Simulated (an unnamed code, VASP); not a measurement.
# P in two plane-wave programs, part 2 of 2

One calculation is typed for both programs; each brings its own data sets. How far apart do they land? The cell is taken from a series of runs on this material, whose earlier steps may have relaxed, scaled, displaced or heated it; both programs get it as it stands.

VASP 6.6.1 and the unnamed code.

So far: The starting structure; the unnamed code: zone-centre phonons, PBE with D3(BJ).

## Step 3: VASP: zone-centre phonons, PBE with D3(BJ)

Level of this step: PBE with D3(BJ); plane waves and PAW (P) (VASP).

The same cell, functional, mesh and smearing now go to VASP, with its own data sets.

Lines of VASP's logs that name or quote its potential files are left out.

INCAR reads:

```
SYSTEM = P
PREC = Accurate
ENCUT = 500
EDIFF = 1E-08
NELM = 120
ISMEAR = 1
SIGMA = 0.2
LREAL = .FALSE.
ALGO = Normal
GGA = PE
IVDW = 12
NBANDS = 16
LORBIT = 11
LWAVE = .FALSE.
LCHARG = .FALSE.
ISIF = 2
IBRION = 6
NFREE = 2
POTIM = 0.015
NSW = 1
LASPH = .TRUE.
GGA_COMPAT = .FALSE.
KPAR = 2
```

POSCAR reads:

```
P
1.0
    1.7276260985     -5.3022214974      0.0000000000
    1.7276260985      5.3022214974      0.0000000000
    0.0000000000      0.0000000000      3.9896424854
P
4
Direct
    0.8968815358      0.1031184642      0.0667548617
    0.6031184642      0.3968815358      0.5667548617
    0.1031184642      0.8968815358      0.9332451383
    0.3968815358      0.6031184642      0.4332451383
```

KPOINTS reads:

```
Automatic mesh
0
Gamma
16 16 12
0 0 0
```

PAW data sets: P (PBE family, release 64).

Run with:

```console
> mpirun -np 2 vasp_std
```

Numbers of over 12 decimals in the logs are rounded to 6 here.

The program printed:

```text
[banner, memory and clock lines left out]
running    2 mpi-ranks, on    1 nodes
 distrk:  each k-point on    1 cores,    2 groups
 distr:  one band on    1 cores,    1 groups

 POSCAR found type information on POSCAR P
 POSCAR found :  1 types and       4 ions
 LDA part: xc-table for (Slater+PW92), standard interpolation
 POSCAR, INCAR and KPOINTS ok, starting setup
 FFT: planning ... GRIDC
 FFT: planning ... GRID_SOFT
 FFT: planning ... GRID
 WAVECAR not read
 entering main loop
       N       E                     dE             d eps       ncg     rms          rms(c)
DAV:   1     0.561822821204E+02    0.56182E+02   -0.82704E+03 16352   0.103E+03
DAV:   2    -0.183022026753E+02   -0.74484E+02   -0.72087E+02 22136   0.158E+02
DAV:   3    -0.214343355758E+02   -0.31321E+01   -0.31159E+01 22640   0.346E+01
DAV:   4    -0.214655411984E+02   -0.31206E-01   -0.31196E-01 20144   0.413E+00
DAV:   5    -0.214661212050E+02   -0.58001E-03   -0.57997E-03 22600   0.523E-01    0.990E+00
DAV:   6    -0.213880402083E+02    0.78081E-01   -0.43907E-02 18808   0.123E+00    0.585E+00
DAV:   7    -0.213538071325E+02    0.34233E-01   -0.74640E-02 21096   0.164E+00    0.243E-01
DAV:   8    -0.213539049889E+02   -0.97856E-04   -0.67781E-03 18848   0.529E-01    0.146E-01
DAV:   9    -0.213539649923E+02   -0.60003E-04   -0.43290E-04 22744   0.131E-01    0.694E-02
DAV:  10    -0.213539859904E+02   -0.20998E-04   -0.58350E-05 20632   0.451E-02    0.234E-02
DAV:  11    -0.213539950076E+02   -0.90171E-05   -0.13461E-05 19872   0.273E-02    0.874E-03
DAV:  12    -0.213539954591E+02   -0.45153E-06   -0.63307E-07 21440   0.535E-03    0.206E-03
DAV:  13    -0.213539954078E+02    0.51267E-07   -0.72639E-08 21504   0.180E-03    0.601E-04
DAV:  14    -0.213539954485E+02   -0.40724E-07   -0.86397E-09 11552   0.579E-04    0.347E-04
DAV:  15    -0.213539954503E+02   -0.17765E-08   -0.23962E-09  9808   0.367E-04
   1 F= -.22890845E+02 E0= -.22891090E+02  d E =0.735038E-03
[...]
2 F= -.22889826E+02 E0= -.22890072E+02  d E =0.737278E-03
[...]
3 F= -.22889826E+02 E0= -.22890072E+02  d E =0.737279E-03
[...]
4 F= -.22889259E+02 E0= -.22889536E+02  d E =0.830264E-03
[...]
5 F= -.22890571E+02 E0= -.22890787E+02  d E =0.647886E-03
[...]
6 F= -.22890124E+02 E0= -.22890371E+02  d E =0.742417E-03
 Finite differences progress:
  Degree of freedom:   3/  3
  Displacement:        1/  2
  Total:               5/  6
 bond charge predicted
       N       E                     dE             d eps       ncg     rms          rms(c)
DAV:   1    -0.213506949340E+02    0.25827E-02   -0.34694E-01 26832   0.319E+00    0.318E-01
DAV:   2    -0.213522163171E+02   -0.15214E-02   -0.17461E-02 37864   0.831E-01    0.848E-02
DAV:   3    -0.213521866924E+02    0.29625E-04   -0.28213E-04 32152   0.114E-01    0.515E-02
DAV:   4    -0.213521826660E+02    0.40264E-05   -0.51274E-05 36096   0.435E-02    0.250E-02
DAV:   5    -0.213521835858E+02   -0.91984E-06   -0.61317E-06 33624   0.153E-02    0.112E-02
DAV:   6    -0.213521835141E+02    0.71726E-07   -0.76998E-07 34808   0.525E-03    0.332E-03
DAV:   7    -0.213521835775E+02   -0.63361E-07   -0.19852E-07 34944   0.250E-03    0.655E-04
DAV:   8    -0.213521835849E+02   -0.74003E-08   -0.13911E-08 18232   0.744E-04
   7 F= -.22889030E+02 E0= -.22889277E+02  d E =0.738251E-03
 Finite differences progress:
  Degree of freedom:   3/  3
  Displacement:        2/  2
  Total:               6/  6
```

OUTCAR, selected parts (step 3):

```text
ion  position               nearest neighbor table
   1  0.897  0.103  0.067-   3 2.25   4 2.26   4 2.26
   2  0.603  0.397  0.567-   4 2.25   3 2.26   3 2.26
   3  0.103  0.897  0.933-   1 2.25   2 2.26   2 2.26
   4  0.397  0.603  0.433-   2 2.25   1 2.26   1 2.26

  LATTYP: Found a base centered orthorhombic cell.
 ALAT       =     3.4552521970
 B/A-ratio  =     3.0690793002
 C/A-ratio  =     1.1546602847

 Subroutine GETGRP returns: Found  8 space group operations
 (whereof  4 operations were pure point group operations)

The static configuration has the point symmetry C_2h.
 The point group associated with its full space group is D_2h.

 Found    511 irreducible k-points:

   k-points           NKPTS =    511   k-points in BZ     NKDIM =    511   number of bands    NBANDS=     16

   dimension x,y,z NGX =    42 NGY =   42 NGZ =   30
   dimension x,y,z NGXF=    84 NGYF=   84 NGZF=   60

   ENCUT  =  500.0 eV  36.75 Ry    6.06 a.u.  10.17 10.17  7.27*2*pi/ulx,y,z

   NELECT =      20.0000    total number of electrons

 k-points in reciprocal lattice and weights: Automatic mesh
   0.00000000  0.00000000  0.00000000       0.000
   0.06250000  0.00000000  0.00000000       0.001
   0.12500000  0.00000000  0.00000000       0.001
   0.18750000  0.00000000  0.00000000       0.001
   0.25000000  0.00000000  0.00000000       0.001
   0.31250000  0.00000000  0.00000000       0.001
   0.37500000  0.00000000  0.00000000       0.001
   0.43750000  0.00000000  0.00000000       0.001
   0.50000000  0.00000000  0.00000000       0.001
[...]
15      12.2740      0.00000
    ...

 k-point     3 :       0.1250    0.0000    0.0000
  band No.  band energies     occupation
    ...
      6       2.0912      2.00000
      7       2.1923      2.00000
      8       4.3709      2.00000
      9       4.4794      2.00000
     10       6.1916      2.00000
     11       8.6762     -0.00000
     12       8.8503     -0.00000
     13       9.6151     -0.00000
     14       9.6198     -0.00000
     15      11.4145      0.00000
    ...

 k-point     4 :       0.1875    0.0000    0.0000
  band No.  band energies     occupation
    ...
      6       1.9316      2.00000
      7       2.3928      2.00000
      8       4.5021      2.00000
      9       4.5709      2.00000
     10       6.1393      2.00000
     11       8.7460     -0.00000
     12       9.0275     -0.00000
     13       9.8127     -0.00000
     14       9.8675     -0.00000
     15      11.0386      0.00000
    ...

 k-point     5 :       0.2500    0.0000    0.0000
  band No.  band energies     occupation
    ...
      6       1.9191      2.00000
      7       2.6632      2.00000
      8       4.5871      2.00000
      9       4.6686      2.00000
     10       5.9293      2.00000
     11       8.2191     -0.00000
     12       9.0923     -0.00000
     13       9.2711     -0.00000
     14      10.3782     -0.00000
     15      10.4052     -0.00000
    ...

 Edisp (eV)   -1.53685

  Total      -2.42406    -1.39716    -0.28364     0.00000     0.07326     0.00000
  in kB     -53.13531   -30.62563    -6.21736     0.00000     1.60581     0.00000
  external pressure =      -29.99 kB  Pullay stress =        0.00 kB

  energy-cutoff  :      500.00
  volume of cell :       73.09
      direct lattice vectors                 reciprocal lattice vectors
     1.727626099 -5.302221497  0.000000000     0.289414475 -0.094300097  0.000000000
     1.727626099  5.302221497  0.000000000     0.289414475  0.094300097  0.000000000
     0.000000000  0.000000000  3.989642485     0.000000000  0.000000000  0.250649025

 POSITION                                       TOTAL-FORCE (eV/Angst)
 -----------------------------------------------------------------------------------
      1.72763     -4.20871      0.25133         0.000000     -0.039569      0.203722
      1.72763     -1.09351      2.26115         0.000000      0.033847      0.008031
      1.72763      4.20871      3.72331         0.000000      0.039802     -0.044918
      1.72763      1.09351      1.72849         0.000000     -0.034080     -0.166835
 -----------------------------------------------------------------------------------
    total drift:                               -0.000000      0.000007     -0.000062

  FREE ENERGIE OF THE ION-ELECTRON SYSTEM (eV)
  ---------------------------------------------------
  free  energy   TOTEN  =       -22.8890304406 eV

  energy  without entropy=      -22.8897686919  energy(sigma->0) =      -22.88927652

 Eigenvectors and eigenvalues of the dynamical matrix
 ----------------------------------------------------

   1 f  =   13.007848 THz    81.730718 2PiTHz  433.895097 cm-1    53.796112 meV
             X         Y         Z           dx          dy          dz
      1.727626 -4.208708  0.266328    -0.000000    0.000007   -0.500000
      1.727626 -1.093514  2.261149    -0.000000    0.000007    0.500000
      1.727626  4.208708  3.723314     0.000000    0.000007   -0.500000
      1.727626  1.093514  1.728493     0.000000    0.000007    0.500000

   2 f  =   12.496086 THz    78.515221 2PiTHz  416.824546 cm-1    51.679634 meV
             X         Y         Z           dx          dy          dz
      1.727626 -4.208708  0.266328    -0.000000    0.231227    0.443322
      1.727626 -1.093514  2.261149    -0.000000   -0.231227    0.443322
      1.727626  4.208708  3.723314     0.000000   -0.231227   -0.443322
      1.727626  1.093514  1.728493     0.000000    0.231227   -0.443322

   3 f  =   11.713725 THz    73.599504 2PiTHz  390.727805 cm-1    48.444052 meV
             X         Y         Z           dx          dy          dz
      1.727626 -4.208708  0.266328     0.000000   -0.499087    0.030203
      1.727626 -1.093514  2.261149    -0.000000   -0.499087   -0.030203
      1.727626  4.208708  3.723314     0.000000    0.499087   -0.030203
      1.727626  1.093514  1.728493    -0.000000    0.499087    0.030203

   4 f  =   11.367621 THz    71.424869 2PiTHz  379.183022 cm-1    47.012682 meV
             X         Y         Z           dx          dy          dz
      1.727626 -4.208708  0.266328    -0.500000   -0.000000    0.000000
      1.727626 -1.093514  2.261149     0.500000   -0.000000   -0.000000
      1.727626  4.208708  3.723314    -0.500000    0.000000    0.000000
      1.727626  1.093514  1.728493     0.500000    0.000000    0.000000

   5 f  =   11.234950 THz    70.591276 2PiTHz  374.757609 cm-1    46.464001 meV
             X         Y         Z           dx          dy          dz
      1.727626 -4.208708  0.266328     0.500000   -0.000000    0.000000
      1.727626 -1.093514  2.261149     0.500000   -0.000000    0.000000
      1.727626  4.208708  3.723314    -0.500000    0.000000   -0.000000
      1.727626  1.093514  1.728493    -0.500000    0.000000    0.000000

   6 f  =   10.762849 THz    67.624972 2PiTHz  359.009984 cm-1    44.511545 meV
             X         Y         Z           dx          dy          dz
      1.727626 -4.208708  0.266328    -0.000000   -0.443322    0.231227
      1.727626 -1.093514  2.261149     0.000000    0.443322    0.231227
      1.727626  4.208708  3.723314    -0.000000    0.443322   -0.231227
      1.727626  1.093514  1.728493     0.000000   -0.443322   -0.231227

   7 f  =    6.203868 THz    38.980051 2PiTHz  206.938755 cm-1    25.657124 meV
             X         Y         Z           dx          dy          dz
      1.727626 -4.208708  0.266328    -0.000000   -0.030203   -0.499087
      1.727626 -1.093514  2.261149     0.000000   -0.030203    0.499087
      1.727626  4.208708  3.723314     0.000000    0.030203    0.499087
      1.727626  1.093514  1.728493    -0.000000    0.030203   -0.499087

   8 f  =    5.519749 THz    34.681607 2PiTHz  184.119016 cm-1    22.827838 meV
             X         Y         Z           dx          dy          dz
      1.727626 -4.208708  0.266328     0.500000   -0.000000   -0.000000
      1.727626 -1.093514  2.261149    -0.500000   -0.000000    0.000000
      1.727626  4.208708  3.723314    -0.500000   -0.000000    0.000000
      1.727626  1.093514  1.728493     0.500000    0.000000   -0.000000

   9 f  =    0.004527 THz     0.028446 2PiTHz    0.151014 cm-1     0.018723 meV
             X         Y         Z           dx          dy          dz
      1.727626 -4.208708  0.266328     0.000000   -0.004215   -0.499982
      1.727626 -1.093514  2.261149     0.000000    0.004215   -0.499982
      1.727626  4.208708  3.723314     0.000000   -0.004215   -0.499982
      1.727626  1.093514  1.728493     0.000000    0.004215   -0.499982

  10 f  =    0.000000 THz     0.000001 2PiTHz    0.000003 cm-1     0.000000 meV
             X         Y         Z           dx          dy          dz
      1.727626 -4.208708  0.266328     0.500000   -0.000000    0.000000
      1.727626 -1.093514  2.261149     0.500000   -0.000000    0.000000
      1.727626  4.208708  3.723314     0.500000   -0.000000    0.000000
      1.727626  1.093514  1.728493     0.500000   -0.000000    0.000000

  11 f/i=    0.000194 THz     0.001218 2PiTHz    0.006464 cm-1     0.000801 meV
             X         Y         Z           dx          dy          dz
      1.727626 -4.208708  0.266328    -0.000000   -0.500000   -0.000007
      1.727626 -1.093514  2.261149    -0.000000   -0.500000    0.000007
      1.727626  4.208708  3.723314    -0.000000   -0.500000   -0.000007
      1.727626  1.093514  1.728493    -0.000000   -0.500000    0.000007

  12 f/i=    0.537082 THz     3.374588 2PiTHz   17.915140 cm-1     2.221193 meV
             X         Y         Z           dx          dy          dz
      1.727626 -4.208708  0.266328     0.000000    0.499982   -0.004215
      1.727626 -1.093514  2.261149     0.000000   -0.499982   -0.004215
      1.727626  4.208708  3.723314     0.000000    0.499982   -0.004215
      1.727626  1.093514  1.728493     0.000000   -0.499982   -0.004215

 ELASTIC MODULI CONTR FROM IONIC RELAXATION (kBar)
 Direction    XX          YY          ZZ          XY          YZ          ZX
 --------------------------------------------------------------------------------
 XX         -76.1122   -216.1354   -218.9705     -0.0000     -0.0000     -0.0000
 YY        -216.1354  -1459.2731   -249.2389     -0.0000     -0.0000     -0.0000
 ZZ        -218.9705   -249.2389   -794.1372      0.0000     -0.0000      0.0000
 XY          -0.0000     -0.0000      0.0000   -424.4146     -0.0000     -0.0000
 YZ          -0.0000     -0.0000     -0.0000     -0.0000   -424.3520     -0.0000
 ZX          -0.0000     -0.0000      0.0000     -0.0000     -0.0000   -369.1603
 --------------------------------------------------------------------------------

 total charge
# of ion       s       p       d       tot
------------------------------------------
    1        1.089   1.352   0.000   2.441
    2        1.089   1.352   0.000   2.441
    3        1.089   1.352   0.000   2.441
    4        1.089   1.352   0.000   2.441
--------------------------------------------------
tot          4.357   5.408   0.000   9.765

[... 1 further part left out ...]
```

The last energy, forces, stress and levels in OUTCAR belong to the last displaced cell, not to the cell of POSCAR.

Levels, forces or a CONTCAR printed for this step are those of its last displaced cell, not of the structure at rest.

## Step 4: Differences

Known differences besides the potentials themselves: the cutoff is 420 eV in the unnamed code and 500 eV in VASP; the unnamed code takes the dispersion share of the force constants at frozen C6 weights, VASP differentiates the full forces; VASP uses finite displacements, the unnamed code perturbation theory. Total energies have different zeros and are not compared.

The two programs side by side:

```csv
quantity,unnamed code,VASP,difference
"optical mode 1 (imaginary, printed as negative) (cm⁻¹)",-26.1,-17.9,-8.2
optical mode 2 (cm⁻¹),182.8,184.1,-0.73 %
optical mode 3 (cm⁻¹),206.3,206.9,-0.32 %
optical mode 4 (cm⁻¹),360.2,359.0,+0.33 %
optical mode 5 (cm⁻¹),376.2,374.8,+0.40 %
optical mode 6 (cm⁻¹),381.1,379.2,+0.51 %
optical mode 7 (cm⁻¹),390.8,390.7,+0.01 %
optical mode 8 (cm⁻¹),418.9,416.8,+0.51 %
optical mode 9 (cm⁻¹),434.7,433.9,+0.19 %
```

Modes are paired by rising frequency, not by their patterns, so a pair may set unlike modes beside each other; they are those without the splitting of longitudinal modes.

## Step 5: Results

```yaml
r_m_s_difference_of_the_optical_zone_centre_modes_each_program_s_sorted_by_frequency_zone_centre_phonons_pbe_with_d3_bj: 3.0 cm⁻¹
difference_in_optical_mode_2_zone_centre_phonons_pbe_with_d3_bj: -0.7 %
```

In words: The r.m.s. difference of the optical zone-centre modes, each program's sorted by frequency is 3.0 cm⁻¹ (zone-centre phonons, PBE with D3(BJ)). Among the rows given in per cent, the largest difference of the zone-centre phonons, PBE with D3(BJ) pair is in optical mode 2, -0.7 %. What causes the difference of the zone-centre phonons, PBE with D3(BJ) pair stays open here. How closely two codes agree says nothing of how well the functional describes the real material.

[Lines on the potential files, build, host, timing and source positions are cut from VASP's logs without a mark.]

[Logs are printed without paths, hosts, clocks, repeated set-up lines and the standing remarks that a program may print on its own settings, such as how far it seeks lower states.]

[Hosts, paths, dates, database ids (printed as entryN), source tags and the programs' standing remarks are cut or masked in the printed files.]

[VASP runs that did not converge can be left out without a line of their own.]
